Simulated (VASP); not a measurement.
## InP: structure and properties in VASP

How well does PBE + D3(BJ) reproduce what experiment finds for InP? The cell is relaxed first, and properties follow on it. The steps: full relaxation (PBE + D3(BJ)), second relaxation, density, ELF and potential (PBE + D3(BJ)), band structure (PBE + D3(BJ)), density of states (PBE + D3(BJ)), zone-centre phonons (PBE + D3(BJ)), elastic constants (PBE + D3(BJ)), optical spectrum (PBE + D3(BJ)), core levels (PBE + D3(BJ)), band structure (PBE + D3(BJ) + SOC), band structure (HSE06) and band structure (TB-mBJ). The start is a cell from a database of measured crystal structures.

Main program and level: VASP 6.6.1; PBE with D3(BJ); plane waves and PAW (In_d, P), in the first sound run; inputs show where later runs differ.

**What experiment says.**

For InP, zinc blende (bulk InP reference crystal), “Universal growth of ultra-thin III–V semiconductor single crystals” (2020, pmc:7414113) gives, by Raman, 532 nm excitation: Raman mode (TO, bulk) 306 cm⁻¹ [bulk reference spectrum shown in the supplement; assignment to TO implied by order].

Report form: the programs' logs are mostly left out.

### Step 1. Set-up

Before any relaxation, the start is as follows. It takes space group F-43m (No. 216, cubic). Conventional cell: a = 5.869 Å, b = 5.869 Å, c = 5.869 Å, α = 90.00°, β = 90.00°, γ = 90.00°. In has 4 P at 2.54 Å nearest. Nearest to P lie 4 In at 2.54 Å. Farther neighbours are not listed.

Structure file:

```xyz
2
Lattice="0.0000 2.9343 2.9343 2.9343 0.0000 2.9343 2.9343 2.9343 0.0000" Properties=species:S:1:pos:R:3 pbc="T T T"
In    0.0000    0.0000    0.0000
P     1.4672    1.4672    1.4672
```

### Step 2. Full relaxation (PBE + D3(BJ))

Properties are meant for the cell that this level of theory prefers, so cell and atoms are relaxed first (ISIF = 3) until forces and stress are small; EDIFFG sets the threshold. PBE, the usual starting point, adds the gradient of the density. A dispersion term adds the long-range attraction that semilocal functionals lack. D3 with Becke-Johnson damping keeps a finite attraction at short range.

Contents of INCAR:

```
SYSTEM = InP
PREC = Accurate
ENCUT = 400
EDIFF = 1E-06
NELM = 100
ISMEAR = 0
SIGMA = 0.05
LREAL = .FALSE.
ALGO = Normal
GGA = PE
IVDW = 12
NBANDS = 15
LORBIT = 11
LWAVE = .FALSE.
LCHARG = .FALSE.
KPAR = 2
IBRION = 2
NSW = 60
ISIF = 3
EDIFFG = -0.01
```

Contents of POSCAR:

```
InP
1.0
    0.0000000000      2.9343500000      2.9343500000
    2.9343500000      0.0000000000      2.9343500000
    2.9343500000      2.9343500000      0.0000000000
In P
1 1
Direct
    0.0000000000      0.0000000000      0.0000000000
    0.2500000000      0.2500000000      0.2500000000
```

Contents of KPOINTS:

```
Automatic mesh
0
Gamma
7 7 7
0 0 0
```

The projector-augmented-wave data sets are In_d and P (PBE family, release 64).

The run is started by

```sh
mpirun -np 2 vasp_std
```

Elapsed: 16 s, on 2 MPI ranks of AMD EPYC 7R43, shared host; peak memory 0.26 GiB.

The gap is read on the k-mesh alone, so it is an upper bound where the band edges lie off the mesh. The run keeps the 24 symmetry operations of its start, so it cannot find a distortion of lower symmetry.

Step by step:

```csv
step,energy less that of the first step (eV),largest force (eV/Å),pressure (GPa),volume (Å³)
1,0.0000,0.0000,0.78,50.53
2,-0.0010,0.0000,-0.40,51.44
3,-0.0014,0.0000,-0.01,51.12
```

```csv
"conventional cell, symmetrised",before,after,change
a (Å),5.869,5.891,+0.4 %
b (Å),5.869,5.891,+0.4 %
c (Å),5.869,5.891,+0.4 %
volume (Å³/atom),25.27,25.56,+1.2 %
```

Final coordinates:

```xyz
2
Lattice="0.0000 2.9457 2.9457 2.9457 0.0000 2.9457 2.9457 2.9457 0.0000" Properties=species:S:1:pos:R:3 pbc="T T T"
In    0.0000    0.0000    0.0000
P     1.4729    1.4729    1.4729
```

This step gave:

```yaml
electrons: 18
bands: 15
irreducible_k_points: 20
symmetry_operations: 24
free_energy_toten: -9.007 eV
fermi_energy: 5.260 eV
pressure: -0.01100 GPa
metallic: no
valence_top_at_k: 0, 0, 0
conduction_bottom_at_k: 0, 0, 0
least_direct_gap_at_k: 0, 0, 0
scf_cycles_over_all_ionic_steps: 28
gap_on_the_k_mesh: 0.6258 eV
least_direct_gap_on_the_k_mesh: 0.6258 eV
```

It ends with forces that vanish by symmetry and a pressure of -0.01 GPa. The volume lies +1.2 % from that of the database's start.

### Step 3. Second relaxation

The basis stayed that of the start cell while the cell moved. A rerun from the cell reached resets it; the error of the finite cutoff stays.

INCAR is that of step 2.

Contents of POSCAR:

```
InP
1.0
    0.0000000000      2.9457387471      2.9457387471
    2.9457387471      0.0000000000      2.9457387471
    2.9457387471      2.9457387471      0.0000000000
In P
1 1
Direct
    0.0000000000      0.0000000000      0.0000000000
    0.2500000000      0.2500000000      0.2500000000
```

KPOINTS is that of step 2.

The run is started by

```sh
mpirun -np 2 vasp_std
```

Elapsed: 9.6 s, on 2 MPI ranks; peak memory 0.26 GiB.

Little changed from the start: no atom moved by 0.005 Å and no cell edge by 0.1 %.

Numbers from this step:

| Quantity | Value |
| --- | --- |
| pressure | 0.001847 GPa |
| SCF cycles over all ionic steps | 13 |
| gap on the k-mesh | 0.6257 eV |
| least direct gap on the k-mesh | 0.6257 eV |

It ends with forces that vanish by symmetry and a pressure of 0.00 GPa. The volume moved by under 0.01 %: the run met its threshold at the first step.

### Step 4. Density, ELF and potential (PBE + D3(BJ))

A single point on the relaxed cell gives a clean self-consistent state, with density, ELF and potential written out.

Edit INCAR of step 3 so:

```diff
@@ -14,7 +14,5 @@
 LWAVE = .FALSE.
-LCHARG = .FALSE.
-KPAR = 2
-IBRION = 2
-NSW = 60
-ISIF = 3
-EDIFFG = -0.01
+LCHARG = .TRUE.
+ISIF = 2
+LELF = .TRUE.
+LVHAR = .TRUE.
```

POSCAR is that of step 3.

KPOINTS is that of step 3.

The run is started by

```sh
mpirun -np 2 vasp_std
```

The job ended after 8.8 s (2 MPI ranks; peak memory 0.22 GiB).

This step gave:

```yaml
scf_cycles: 12
bands: 16
fermi_energy: 5.259 eV
pressure: 0.005318 GPa
gap_on_the_k_mesh: 0.6258 eV
least_direct_gap_on_the_k_mesh: 0.6258 eV
```

Valence electrons inside each PAW sphere by angular momentum. Sphere charges, by row:

```csv
atom,s (e),p (e),d (e),tot (e)
In1,0.826,0.752,9.898,11.48
P2,1.031,1.489,0,2.52
```

Electrostatic potential energy in the ac plane of a cell with a along [110], b along [-110] and c along [001] of the cube at fractional y = 0.000, with atoms of In and P within 0.2 Å of it. With pseudopotentials it is smooth inside the atoms' cores, unlike the true potential.

Ten even steps from '_' (-88 eV) to '@' (4 eV), each cell a mean:
```
__::**@@@@@@@@@@@@**..____==%%@@@@@@@@@@%%--__
--++%%@@%%####%%@@%%++--==**%%@@%%##%%@@%%**--
##%%@@%%**::::**%%@@%%##%%@@@@##==::==##@@@@%%
@@@@@@%%--____--%%@@@@@@@@@@@@**..__..**@@@@@@
@@@@@@%%==____==%%@@@@@@@@@@@@**..__::**@@@@@@
@@@@@@@@##++++##@@@@@@@@@@@@@@%%**==**%%@@@@@@
@@@@@@@@@@%%%%@@@@@@@@@@@@@@@@@@@@%%@@@@@@@@@@
@@@@@@@@@@@@@@@@@@@@@@@@@@@@@@@@@@@@@@@@@@@@@@
@@@@@@@@@@@@@@@@@@@@@@@@@@@@@@@@@@@@@@@@@@@@@@
@@@@@@@@@@@@@@@@@@@@@@@@@@@@@@@@@@@@@@@@@@@@@@
@@@@@@@@@@@@@@@@@@@@@@@@@@@@@@@@@@@@@@@@@@@@@@
@@@@@@@@@@@@@@@@@@@@@@@@@@@@@@@@@@@@@@@@@@@@@@
@@@@@@@@@@@@@@@@@@@@@@@@@@@@@@@@@@@@@@@@@@@@@@
**##@@@@@@@@@@@@@@%%##++**%%@@@@@@@@@@@@@@%%**
..--##@@@@@@@@@@@@##--..::++%%@@@@@@@@@@%%++::
__..++@@@@@@@@@@@@++..____--##@@@@@@@@@@##--__
```
Columns run along a (8.3 Å; values clipped at the 3rd and 97th percentile), rows up along c (5.9 Å), edges of the conventional cell, whose origin can differ from the input's. Atoms in or near the plane, at fractional coordinates: In at (0.50, 0.00), In at (0.00, 0.00), P at (0.75, 0.75), P at (0.25, 0.75).

ELF in the ac plane of a cell with a along [110], b along [-110] and c along [001] of the cube at fractional y = 0.000, with atoms of In and P within 0.2 Å of it. It is the smooth field of the valence electrons, not physical close to the nuclei.

Ten even steps from '0' (0.01) to '9' (0.87), each cell a mean:
```
01347887431002357875320
12479999742123589998532
23599779953234798689743
23798348973225996269852
13687457863125886468852
01578888751003688888630
00257887520001478887410
00135665210000146664100
00001221000000012221000
00000000000000000000000
00000000000000000000000
11100000011111000000011
22210000122222100000122
23221001223233210001233
02321112232012321112321
00333443330002334443310
```
Columns run along a (8.3 Å), rows up along c (5.9 Å), edges of the conventional cell, whose origin can differ from the input's. Atoms in or near the plane, at fractional coordinates: In at (0.50, 0.00), In at (0.00, 0.00), P at (0.75, 0.75), P at (0.25, 0.75).

Valence density in the ac plane of a cell with a along [110], b along [-110] and c along [001] of the cube at fractional y = 0.000, with atoms of In and P within 0.2 Å of it. It is the smooth field of the valence electrons, not physical close to the nuclei.

Ten steps, logarithmic in the rise over the least value, from '0' (0 e/Å³) to '9' (10 e/Å³), each cell a mean:
```
98533333358996433333479
76444444446765444444456
43344444433443444444434
23344224433233443034433
22344334432222344244322
22234444322222344444322
22233443222222233433222
22222332222222223322222
22222222222222222222222
22222222222222222222222
22222222222222222222222
22222222222222222222222
33222222223332222222223
54322222234554222222345
87432222347886322222368
98532222358997432223479
```
Columns run along a (8.3 Å), rows up along c (5.9 Å), edges of the conventional cell, whose origin can differ from the input's. Atoms in or near the plane, at fractional coordinates: In at (0.50, 0.00), In at (0.00, 0.00), P at (0.75, 0.75), P at (0.25, 0.75).

In this run the pressure is 0.01 GPa, small enough to go on.

### Step 5. Band structure (PBE + D3(BJ))

The mesh alone shows little of the dispersion and can miss band extrema, so KPOINTS_OPT adds a path through the symmetry points after the self-consistent cycle.

Contents of INCAR:

```
SYSTEM = InP
PREC = Accurate
ENCUT = 400
EDIFF = 1E-06
NELM = 100
ISMEAR = 0
SIGMA = 0.05
LREAL = .FALSE.
ALGO = Normal
GGA = PE
IVDW = 12
NBANDS = 21
LORBIT = 11
LWAVE = .FALSE.
LCHARG = .FALSE.
KPAR = 2
```

POSCAR is that of step 4.

KPOINTS is that of step 4.

Contents of KPOINTS_OPT:

```
Line mode
16
Line-mode
Reciprocal
  0.00000000   0.00000000   0.00000000 GAMMA
  0.50000000   0.00000000   0.50000000 X

  0.50000000   0.00000000   0.50000000 X
  0.50000000   0.25000000   0.75000000 W

  0.50000000   0.25000000   0.75000000 W
  0.37500000   0.37500000   0.75000000 K

  0.37500000   0.37500000   0.75000000 K
  0.00000000   0.00000000   0.00000000 GAMMA

  0.00000000   0.00000000   0.00000000 GAMMA
  0.50000000   0.50000000   0.50000000 L

  0.50000000   0.50000000   0.50000000 L
  0.62500000   0.25000000   0.62500000 U

  0.62500000   0.25000000   0.62500000 U
  0.50000000   0.25000000   0.75000000 W

  0.50000000   0.25000000   0.75000000 W
  0.50000000   0.50000000   0.50000000 L

  0.50000000   0.50000000   0.50000000 L
  0.37500000   0.37500000   0.75000000 K

  0.62500000   0.25000000   0.62500000 U
  0.50000000   0.00000000   0.50000000 X
```

The run is started by

```sh
mpirun -np 2 vasp_std
```

The job ended after 48 s (2 MPI ranks; peak memory 0.28 GiB; 94 s of CPU time).

Spin-orbit coupling is off here; with elements this heavy it splits and shifts levels by tenths of an eV or more.

Numbers from this step:

```
bands                             : 21
Fermi energy                      : 5.324 eV
pressure                          : 0.01200 GPa
least gap on mesh and path        : 0.6252 eV
least direct gap on mesh and path : 0.6256 eV
```

Electronic bands along the path, in eV, zero at the valence-band top; v1 is the highest filled band, c1 the lowest empty one:

```csv
point,v3,v2,v1,c1,c2,c3,c4
Γ,0.00,0.00,0.00,0.63,4.09,4.09,4.09
0.53 of the way,-3.55,-1.48,-1.48,2.40,3.08,6.57,6.57
X,-5.68,-2.27,-2.27,1.79,2.27,9.12,9.49
0.53 of the way,-5.61,-2.63,-2.61,2.81,3.18,7.43,7.56
W,-5.54,-2.89,-2.84,4.29,4.32,5.53,6.21
0.53 of the way,-5.54,-3.15,-2.27,3.04,4.38,6.43,6.97
K,-5.54,-3.23,-1.89,2.37,4.36,7.47,7.50
0.47 of the way,-3.98,-2.14,-0.64,2.85,4.81,5.10,5.15
Γ,0.00,0.00,0.00,0.63,4.09,4.09,4.09
0.47 of the way,-3.17,-0.49,-0.49,1.77,4.74,4.74,5.09
L,-5.65,-0.95,-0.95,1.46,4.81,4.81,7.07
0.47 of the way,-5.52,-2.33,-1.31,2.61,4.45,5.65,6.97
U,-5.54,-3.23,-1.89,2.37,4.36,7.47,7.50
0.47 of the way,-5.54,-3.15,-2.27,3.04,4.38,6.43,6.97
W,-5.54,-2.89,-2.84,4.29,4.32,5.53,6.21
0.47 of the way,-5.46,-2.74,-1.68,3.23,4.19,5.85,7.28
L,-5.65,-0.95,-0.95,1.46,4.81,4.81,7.07
0.47 of the way,-5.52,-2.33,-1.31,2.61,4.45,5.65,6.97
K,-5.54,-3.23,-1.89,2.37,4.36,7.47,7.50
jump to U,-5.54,-3.23,-1.89,2.37,4.36,7.47,7.50
0.53 of the way,-5.65,-2.64,-2.18,2.04,2.79,8.39,8.72
X,-5.68,-2.27,-2.27,1.79,2.27,9.12,9.49
```

Of the projections kept (In, P), the largest for each band there; the rest of the weight can lie on other orbitals:

```csv
point,v3,v2,v1,c1,c2,c3,c4
Γ,P 0.76,P 0.76,P 0.76,In 0.51,In 0.96,In 0.96,In 0.96
X,In 0.76,P 0.60,P 0.60,In 0.75,In 0.72,P 0.81,In 0.59
W,In 0.77,P 0.60,P 0.54,P 0.64,P 0.53,In 0.76,In 0.92
K,In 0.75,P 0.56,P 0.62,In 0.72,P 0.54,In 0.63,In 0.51
Γ,P 0.76,P 0.76,P 0.76,In 0.51,In 0.96,In 0.96,In 0.96
L,In 0.66,P 0.67,P 0.67,In 0.66,In 0.86,In 0.86,P 0.73
```

The path finds the gap of the mesh within 0.02 eV, so the mesh comes close to both band edges.

### Step 6. Density of states (PBE + D3(BJ))

Here the states are counted by energy and projected on the atoms. The mesh is finer than in the run before.

Edit INCAR of step 5 so:

```diff
@@ -5,3 +5,3 @@
 NELM = 100
-ISMEAR = 0
+ISMEAR = -5
 SIGMA = 0.05
@@ -16 +16,2 @@
 KPAR = 2
+NEDOS = 2001
```

POSCAR is that of step 5.

Contents of KPOINTS:

```
Automatic mesh
0
Gamma
10 10 10
0 0 0
```

The run is started by

```sh
mpirun -np 2 vasp_std
```

The job ended after 19 s (2 MPI ranks; peak memory 0.28 GiB; 36 s of CPU time).

Numbers from this step:

```yaml
irreducible_k_points: 47
free_energy_toten: -9.012 eV
fermi_energy: 5.039 eV
pressure: 0.02290 GPa
gap_on_the_k_mesh: 0.6267 eV
least_direct_gap_on_the_k_mesh: 0.6267 eV
```

The density of states has structure finer than the step of the table below, so its rows give means over 0.5 eV, whole bins alone (the curve runs from -12.0 to 8.54 eV). Peaks (eV: height): total -5.45: 3.72, 2.74: 2.39, 4.49: 2.64, 5.60: 2.14; P p -5.45: 0.525, -2.98: 0.415, -1.07: 0.554, 4.49: 0.308; In p -2.98: 0.273, -2.19: 0.324, 4.49: 0.383, 5.60: 0.395; In s -5.45: 1.35, 2.74: 0.362; P s -9.18: 0.908, 2.74: 0.132.

States under -12.0 eV and over 8.5 eV are left out. Density of states against energy, zero at the valence-band top; means over each step; values in states/eV/cell:

```csv
energy (eV),total,P p,In p,In s,P s
-11.5,0.0275,3.9e-5,8.6e-5,0.00486,0.0100
-11.0,0.287,9.9e-4,0.00275,0.0462,0.105
-10.5,0.524,0.00276,0.0102,0.0712,0.200
-10.0,0.931,0.00466,0.0283,0.0945,0.379
-9.5,1.57,0.00511,0.0672,0.0921,0.699
-9.0,0.652,8.5e-4,0.0354,0.0122,0.311
-8.5,0,0,0,0,0
-8.0,0,0,0,0,0
-7.5,0,0,0,0,0
-7.0,0,0,0,0,0
-6.5,0,0,0,0,0
-6.0,1.4e-4,2.0e-5,0,6.0e-5,1.4e-6
-5.5,1.70,0.241,0.0469,0.621,0.0424
-5.0,0.925,0.134,0.0376,0.289,0.0492
-4.5,0.483,0.0724,0.0237,0.130,0.0381
-4.0,0.304,0.0478,0.0164,0.0729,0.0290
-3.5,0.232,0.0393,0.0147,0.0474,0.0229
-3.0,1.25,0.286,0.185,0.0451,0.0204
-2.5,1.44,0.360,0.220,0.0443,0.0195
-2.0,1.85,0.512,0.287,0.0323,0.0145
-1.5,1.74,0.530,0.258,0.0217,0.0104
-1.0,1.42,0.475,0.193,0.00981,0.00487
-0.5,0.561,0.204,0.0617,0.00346,0.00184
0.0,0.0751,0.0294,0.00651,1.2e-4,7.0e-5
0.5,0,0,0,0,0
1.0,0.00518,6.0e-4,1.1e-4,0.00124,0.00119
1.5,0.0632,0.00728,0.00318,0.0143,0.0101
2.0,0.601,0.0564,0.0499,0.102,0.0637
2.5,1.63,0.173,0.139,0.245,0.109
3.0,1.71,0.216,0.133,0.254,0.0871
3.5,0.868,0.116,0.0856,0.0960,0.0294
4.0,1.12,0.147,0.149,0.0830,0.0268
4.5,2.03,0.233,0.315,0.0775,0.0271
5.0,1.20,0.108,0.271,0.0148,0.00506
5.5,1.88,0.191,0.356,0.0239,0.0225
6.0,1.16,0.141,0.206,0.0156,0.0217
6.5,1.06,0.149,0.169,0.0134,0.0196
7.0,1.40,0.202,0.195,0.0163,0.0220
7.5,0.952,0.108,0.126,0.0106,0.0118
8.0,1.06,0.0951,0.0963,0.00930,0.00801
```

The gap on this mesh is 0.63 eV. In the top eV of the valence band the largest shares in the PAW spheres are P p 35 % and In p 12 %; in the lowest eV of the conduction band, In s 23 %, P s 20 % and P p 12 %. The rest lies in smaller channels or between the spheres.

### Step 7. Zone-centre phonons (PBE + D3(BJ))

Zone-centre modes test whether the atoms sit at a minimum within this cell. IBRION = 6 takes the force constants from differences of forces between displaced cells, so the forces must be tight.

Contents of INCAR:

```
SYSTEM = InP
PREC = Accurate
ENCUT = 400
EDIFF = 1E-08
NELM = 100
ISMEAR = 0
SIGMA = 0.05
LREAL = .FALSE.
ALGO = Normal
GGA = PE
IVDW = 12
NBANDS = 15
LORBIT = 11
LWAVE = .FALSE.
LCHARG = .FALSE.
KPAR = 2
IBRION = 6
NFREE = 2
POTIM = 0.015
ISIF = 2
NSW = 1
```

POSCAR is that of step 6.

Contents of KPOINTS:

```
Automatic mesh
0
Gamma
7 7 7
0 0 0
```

The run is started by

```sh
mpirun -np 2 vasp_std
```

The job ended after 61 s (2 MPI ranks; peak memory 0.34 GiB).

The last energy, forces, stress and levels in OUTCAR belong to the last displaced cell, not to the cell of POSCAR.

Numbers from this step:

| Quantity | Value |
| --- | --- |
| bands | 15 |
| irreducible k-points | 20 |
| pressure of the cell | 0.01069 GPa |
| largest force of the cell | 0 eV/Å |

Transverse limit, no LO-TO splitting. Modes at Γ, with each element's share of the kinetic energy:

```csv
mode,frequency (cm⁻¹),symmetry,In %,P %
1,-0.2,acoustic,79,21
2,-0.2,acoustic,79,21
3,-0.2,acoustic,79,21
4,296.1,T2,21,79
5,296.1,T2,21,79
6,296.1,T2,21,79
```

Displacements in mode 6 (296.1 cm⁻¹), the largest set to 1:
```
In1  0.00  0.27  0.00
P2   0.00 -1.00  0.00
```

The three acoustic modes lie within 0.2 cm⁻¹ of zero, and all others are real. By the characters of their eigenvectors the optical modes sort into (cm⁻¹) Raman active: T2 296; infrared active: T2 296.

### Step 8. Elastic constants (PBE + D3(BJ))

IBRION = 6 with ISIF = 3 strains the cell both ways at fixed fractional positions, and adds the ions' share afterwards from the force constants. Stress converges slowly with the basis, so the cutoff is raised.

Edit INCAR of step 7 so:

```diff
@@ -2,4 +2,4 @@
 PREC = Accurate
-ENCUT = 400
-EDIFF = 1E-08
+ENCUT = 500
+EDIFF = 1E-07
 NELM = 100
@@ -19,3 +19,3 @@
 POTIM = 0.015
-ISIF = 2
+ISIF = 3
 NSW = 1
```

POSCAR is that of step 7.

KPOINTS is that of step 7.

The run is started by

```sh
mpirun -np 2 vasp_std
```

Elapsed: 5.4 min, on 2 MPI ranks; peak memory 0.49 GiB; 11 min of CPU time.

This step gave:

| Item | Value |
| --- | --- |
| pressure of the cell | 0.02171 GPa |
| mechanically stable | yes |
| bulk modulus (Voigt) | 65.27 GPa |
| shear modulus (Voigt) | 33.38 GPa |
| bulk modulus (Hill) | 65.27 GPa |
| shear modulus (Hill) | 31.31 GPa |
| Young's modulus | 80.98 GPa |
| Poisson's ratio | 0.2932 |

Elastic constants with relaxed ions, Voigt order xx yy zz yz xz xy (GPa):

```
91.92 51.94 51.94  0.00  0.00  0.00
51.94 91.92 51.94  0.00  0.00  0.00
51.94 51.94 91.92  0.00  0.00  0.00
 0.00  0.00  0.00 42.30  0.00  0.00
 0.00  0.00  0.00  0.00 42.30  0.00
 0.00  0.00  0.00  0.00  0.00 42.30
```

Elastic constants with clamped ions, Voigt order xx yy zz yz xz xy (GPa):

```
91.92 51.94 51.94  0.00  0.00  0.00
51.94 91.92 51.94  0.00  0.00  0.00
51.94 51.94 91.92  0.00  0.00  0.00
 0.00  0.00  0.00 68.64  0.00  0.00
 0.00  0.00  0.00  0.00 68.64  0.00
 0.00  0.00  0.00  0.00  0.00 68.64
```

B/G is 2.08, which by Pugh's rule of thumb (1.75) points to a ductile solid. The Zener ratio 2C44/(C11 - C12) is 2.12, where 1 means isotropic. With the density of 4.74 g/cm³ the Hill moduli give sound speeds of 4.75 km/s (longitudinal) and 2.57 km/s (transverse), and from their mean a Debye temperature of 290 K.

[end of part 1 of 2]

[Lines on the potential files, build, host, timing and source positions are cut from VASP's logs without a mark.]

[Logs are printed without paths, hosts, clocks, repeated set-up lines and the standing remarks that a program may print on its own settings, such as how far it seeks lower states.]

[Hosts, paths, dates, database ids (printed as entryN), source tags and the programs' standing remarks are cut or masked in the printed files.]

[A measured line is paired with the nearest computed mode of its activity, which favours agreement.]

[In band tables of VASP the shares of atoms and orbitals are scaled to a sum of 1 inside the atoms' spheres.]
